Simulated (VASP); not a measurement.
# TaRu (P4/mmm) in VASP: single point with PBEsol

Aim: the single point of TaRu with PBEsol.

All numbers are computed with VASP 6.6.1; they aren't measurements. Logs are shortened: lines on timing, memory, paths and dates and some standing lists are left out, and cuts for length are marked.

## Step 1: The cell of the first run

The structure is tetragonal, space group P4/mmm (No. 123). The conventional cell has a = 3.053 Å, b = 3.053 Å, c = 3.389 Å, α = 90.00°, β = 90.00°, γ = 90.00°. Ta (site symmetry 4/mmm) has 8 Ru at 2.74 Å and 6 Ta at 3.05 to 3.39 Å within 3.6 Å. Within 3.6 Å of Ru (site symmetry 4/mmm) lie 8 Ta at 2.74 Å and 6 Ru at 3.05 to 3.39 Å.

## Step 2: Single point, PBEsol

Contents of INCAR:

```
ALGO = Normal ; EDIFF = 1E-6
ENCUT = 500 ; GGA = PS
GGA_COMPAT = F ; ISIF = 2
ISMEAR = 1 ; LASPH = T
LCHARG = T ; LELF = T
LREAL = F ; LVHAR = T
LWAVE = F ; NBANDS = 20
NELM = 120 ; PREC = Accurate
SIGMA = 0.1
```

Contents of KPOINTS:

```
k-points
0
Gamma
  9 9 8
```

Contents of POSCAR:

```
TaRu
1.0
    3.0530000000      0.0000000000      0.0000000000
    0.0000000000      3.0530000000      0.0000000000
    0.0000000000      0.0000000000      3.3890000000
Ta Ru
1 1
Direct
    0.5000000000      0.5000000000      0.5000000000
    0.0000000000      0.0000000000      0.0000000000
```

Potentials or basis: VASP PAW PBE potentials, release 64 (Ta_pv, Ru_pv).

Launch:

```
$ cat potpaw_PBE.64/Ta_pv/POTCAR potpaw_PBE.64/Ru_pv/POTCAR > POTCAR
$ mpirun -np 1 vasp_std > vasp.out
```

OUTCAR:

```text
EDIFF = 1E-6
   ENCUT = 500
   GGA = PS
   ISIF = 2
   ISMEAR = 1
   LASPH = T
   LREAL = F
   NELM = 120
   PREC = Accurate

 ion  position               nearest neighbor table
   1  0.500  0.500  0.500-   2 2.74   2 2.74   2 2.74   2 2.74   2 2.74   2 2.74   2 2.74   2 2.74

   2  0.000  0.000  0.000-   1 2.74   1 2.74   1 2.74   1 2.74   1 2.74   1 2.74   1 2.74   1 2.74

  LATTYP: Found a simple tetragonal cell.
 ALAT       =     3.0530000000
 C/A-ratio  =     1.1100556829

  Lattice vectors:

 A1 = (   3.0530000000,   0.0000000000,   0.0000000000)
 A2 = (   0.0000000000,   3.0530000000,   0.0000000000)
 A3 = (   0.0000000000,   0.0000000000,   3.3890000000)

Analysis of symmetry for initial positions (statically):
=====================================================================
 Subroutine PRICEL returns:
 Original cell was already a primitive cell.

 Routine SETGRP: Setting up the symmetry group for a
 simple tetragonal supercell.

 Subroutine GETGRP returns: Found 16 space group operations
 (whereof 16 operations were pure point group operations)
 out of a pool of 16 trial point group operations.

The static configuration has the point symmetry D_4h.

Analysis of symmetry for dynamics (positions and initial velocities):
=====================================================================
 Subroutine PRICEL returns:
 Original cell was already a primitive cell.

 Routine SETGRP: Setting up the symmetry group for a
 simple tetragonal supercell.

 Subroutine GETGRP returns: Found 16 space group operations
 (whereof 16 operations were pure point group operations)
 out of a pool of 16 trial point group operations.

The dynamic configuration has the point symmetry D_4h.

 Subroutine INISYM returns: Found 16 space group operations
 (whereof 16 operations are pure point group operations),
 and found     1 'primitive' translations

----------------------------------------------------------------------------------------

                                     Primitive cell

  volume of cell :      31.5882

  direct lattice vectors                    reciprocal lattice vectors
     3.053000000  0.000000000  0.000000000     0.327546675  0.000000000  0.000000000
     0.000000000  3.053000000  0.000000000     0.000000000  0.327546675  0.000000000
     0.000000000  0.000000000  3.389000000     0.000000000  0.000000000  0.295072293

  length of vectors
[... 79 lines left out ...]
   LASPH  =      T    aspherical Exc in radial PAW
   ENCUT  =  500.0 eV  36.75 Ry    6.06 a.u.   5.57  5.57  6.18*2*pi/ulx,y,z
   NELM   =    120;   NELMIN=  2; NELMDL= -5     # of ELM steps
   EDIFF  = 0.1E-05   stopping-criterion for ELM
   LREAL  =      F    real-space projection
   EDIFFG = 0.1E-04   stopping-criterion for IOM
   NSW    =      0    number of steps for IOM
   IBRION =     -1    ionic relax: 0-MD 1-quasi-New 2-CG
   NFREE  =      0    steps in history (QN), initial steepest desc. (CG)
   ISIF   =      2    stress and relaxation
   ISYM   =      2    0-nonsym 1-usesym 2-fastsym
   POTIM  = 0.5000    time-step for ionic-motion
   TEBEG  =    0.0;   TEEND  =   0.0 temperature during run
   PSTRESS=    0.0 pullay stress
   NELECT =      25.0000    total number of electrons
   NUPDOWN=      -1.0000    fix difference up-down
   EMIN   =  10.00;   EMAX   =-10.00  energy-range for DOS
   EFERMI =   0.00;   METHOD = LEGACY
   ISMEAR =     1;   SIGMA  =   0.10  broadening in eV -4-tet -1-fermi 0-gaus
   EFERMI_NEDOS =   21; number of points for ismear=-14 and -15
   IALGO  =     38    algorithm
   IMIX   =      4    mixing-type and parameters
     AMIX     =   0.40;   BMIX     =  1.00
     AMIX_MAG =   1.60;   BMIX_MAG =  1.00
  volume/ion in A,a.u.               =      15.79       106.58
  Fermi-wavevector in a.u.,A,eV,Ry     =   1.514304  2.861620 31.199751  2.293117
  Thomas-Fermi vector in A             =   2.623980
   LORBIT       =      0    0 simple, 1 ext, 2 COOP (PROOUT), +10 PAW based schemes
   GGA     = PS    functional components
   LHFCALC =     F    Hartree Fock is set to
   AEXX    =    0.0000 exact exchange contribution
   IVDW    =     0    specifies the selected vdW correction
   LEPSILON=     F    determine dielectric tensor
   LRPA    =     F    only Hartree local field effects (RPA)
 non-spin polarized calculation
 Methfessel and Paxton  Order N= 1 SIGMA  =   0.10
  energy-cutoff  :      500.00
  volume of cell :       31.59
 maximum number of plane-waves:       820
 NGX is ok and might be reduce to    24
   NGX = 11   NGY = 11   NGZ = 13

 number of electron      25.0000007 magnetization

 Free energy of the ion-electron system (eV)
  ---------------------------------------------------
  ext. energy  EPLUGINS =         0.00000000
  ---------------------------------------------------
  free energy    TOTEN  =       -23.28088250 eV

  energy without entropy =      -23.27962261  energy(sigma->0) =      -23.28046253

 E-fermi :   9.2435     XC(G=0): -13.4034

 val. band max:        9.2400920541   @ k =   0.4444   0.3333   0.3750
 cond. band min:       9.2448695984   @ k =   0.1111   0.0000   0.3750
 fundamental gap:      0.0047775443
 Fermi energy:         9.2434761182

 k-point     1 :       0.0000    0.0000    0.0000
  band No.  band energies     occupation
      1     -33.7213      2.00000
      2     -33.6706      2.00000
      3     -33.6706      2.00000
      4     -25.6123      2.00000
      5     -25.4785      2.00000
      6     -25.4785      2.00000
[... 541 lines left out ...]
     19      19.6742      0.00000
     20      21.6350      0.00000

 [... further k-points ...]

------------------------ aborting loop because EDIFF is reached ----------------------------------------

  FORCE on cell =-STRESS in cart. coord.  units (eV):
  Direction    XX          YY          ZZ          XY          YZ          ZX
  --------------------------------------------------------------------------------------
  -------------------------------------------------------------------------------------
  Total       -1.0500169     -1.0500169     -0.8225183      0.0000000      0.0000000      0.0000000
  in kB      -53.2576137    -53.2576137    -41.7187216      0.0000000      0.0000000      0.0000000
  external PRESSURE =     -49.4113164 kB  Pullay stress =       0.0000000 kB

 VOLUME and BASIS-vectors are now :
 -----------------------------------------------------------------------------
  energy-cutoff  :      500.00
  volume of cell :       31.59
      direct lattice vectors                 reciprocal lattice vectors
     3.053000000  0.000000000  0.000000000     0.327546675  0.000000000  0.000000000
     0.000000000  3.053000000  0.000000000     0.000000000  0.327546675  0.000000000
     0.000000000  0.000000000  3.389000000     0.000000000  0.000000000  0.295072293

 POSITION                                       TOTAL-FORCE (eV/Angst)
 -----------------------------------------------------------------------------------
      1.52650      1.52650      1.69450         0.000000      0.000000      0.000000
      0.00000      0.00000      0.00000         0.000000      0.000000      0.000000
 -----------------------------------------------------------------------------------
    total drift:                                0.000000      0.000000     -0.000000

  FREE ENERGIE OF THE ION-ELECTRON SYSTEM (eV)
  ---------------------------------------------------
  free  energy   TOTEN  =       -23.2808824991 eV

  energy  without entropy=      -23.2796226062  energy(sigma->0) =      -23.28046253
```

Run time: 38 s. Hardware: 1 thread of Intel Xeon 8481C, shared host; peak memory 0.18 GiB.

Results:

* Free energy: -23.2809 eV
* Pressure: -4.9 GPa
* Band gap on the k mesh: zero (an odd number of electrons rules out a gap without spin polarisation)

Caveat: the cell stands under tension; the PAW data sets were made with another functional, which shifts forces and pressure a little; spin-orbit coupling is left out, which moves the levels of the heavy elements.
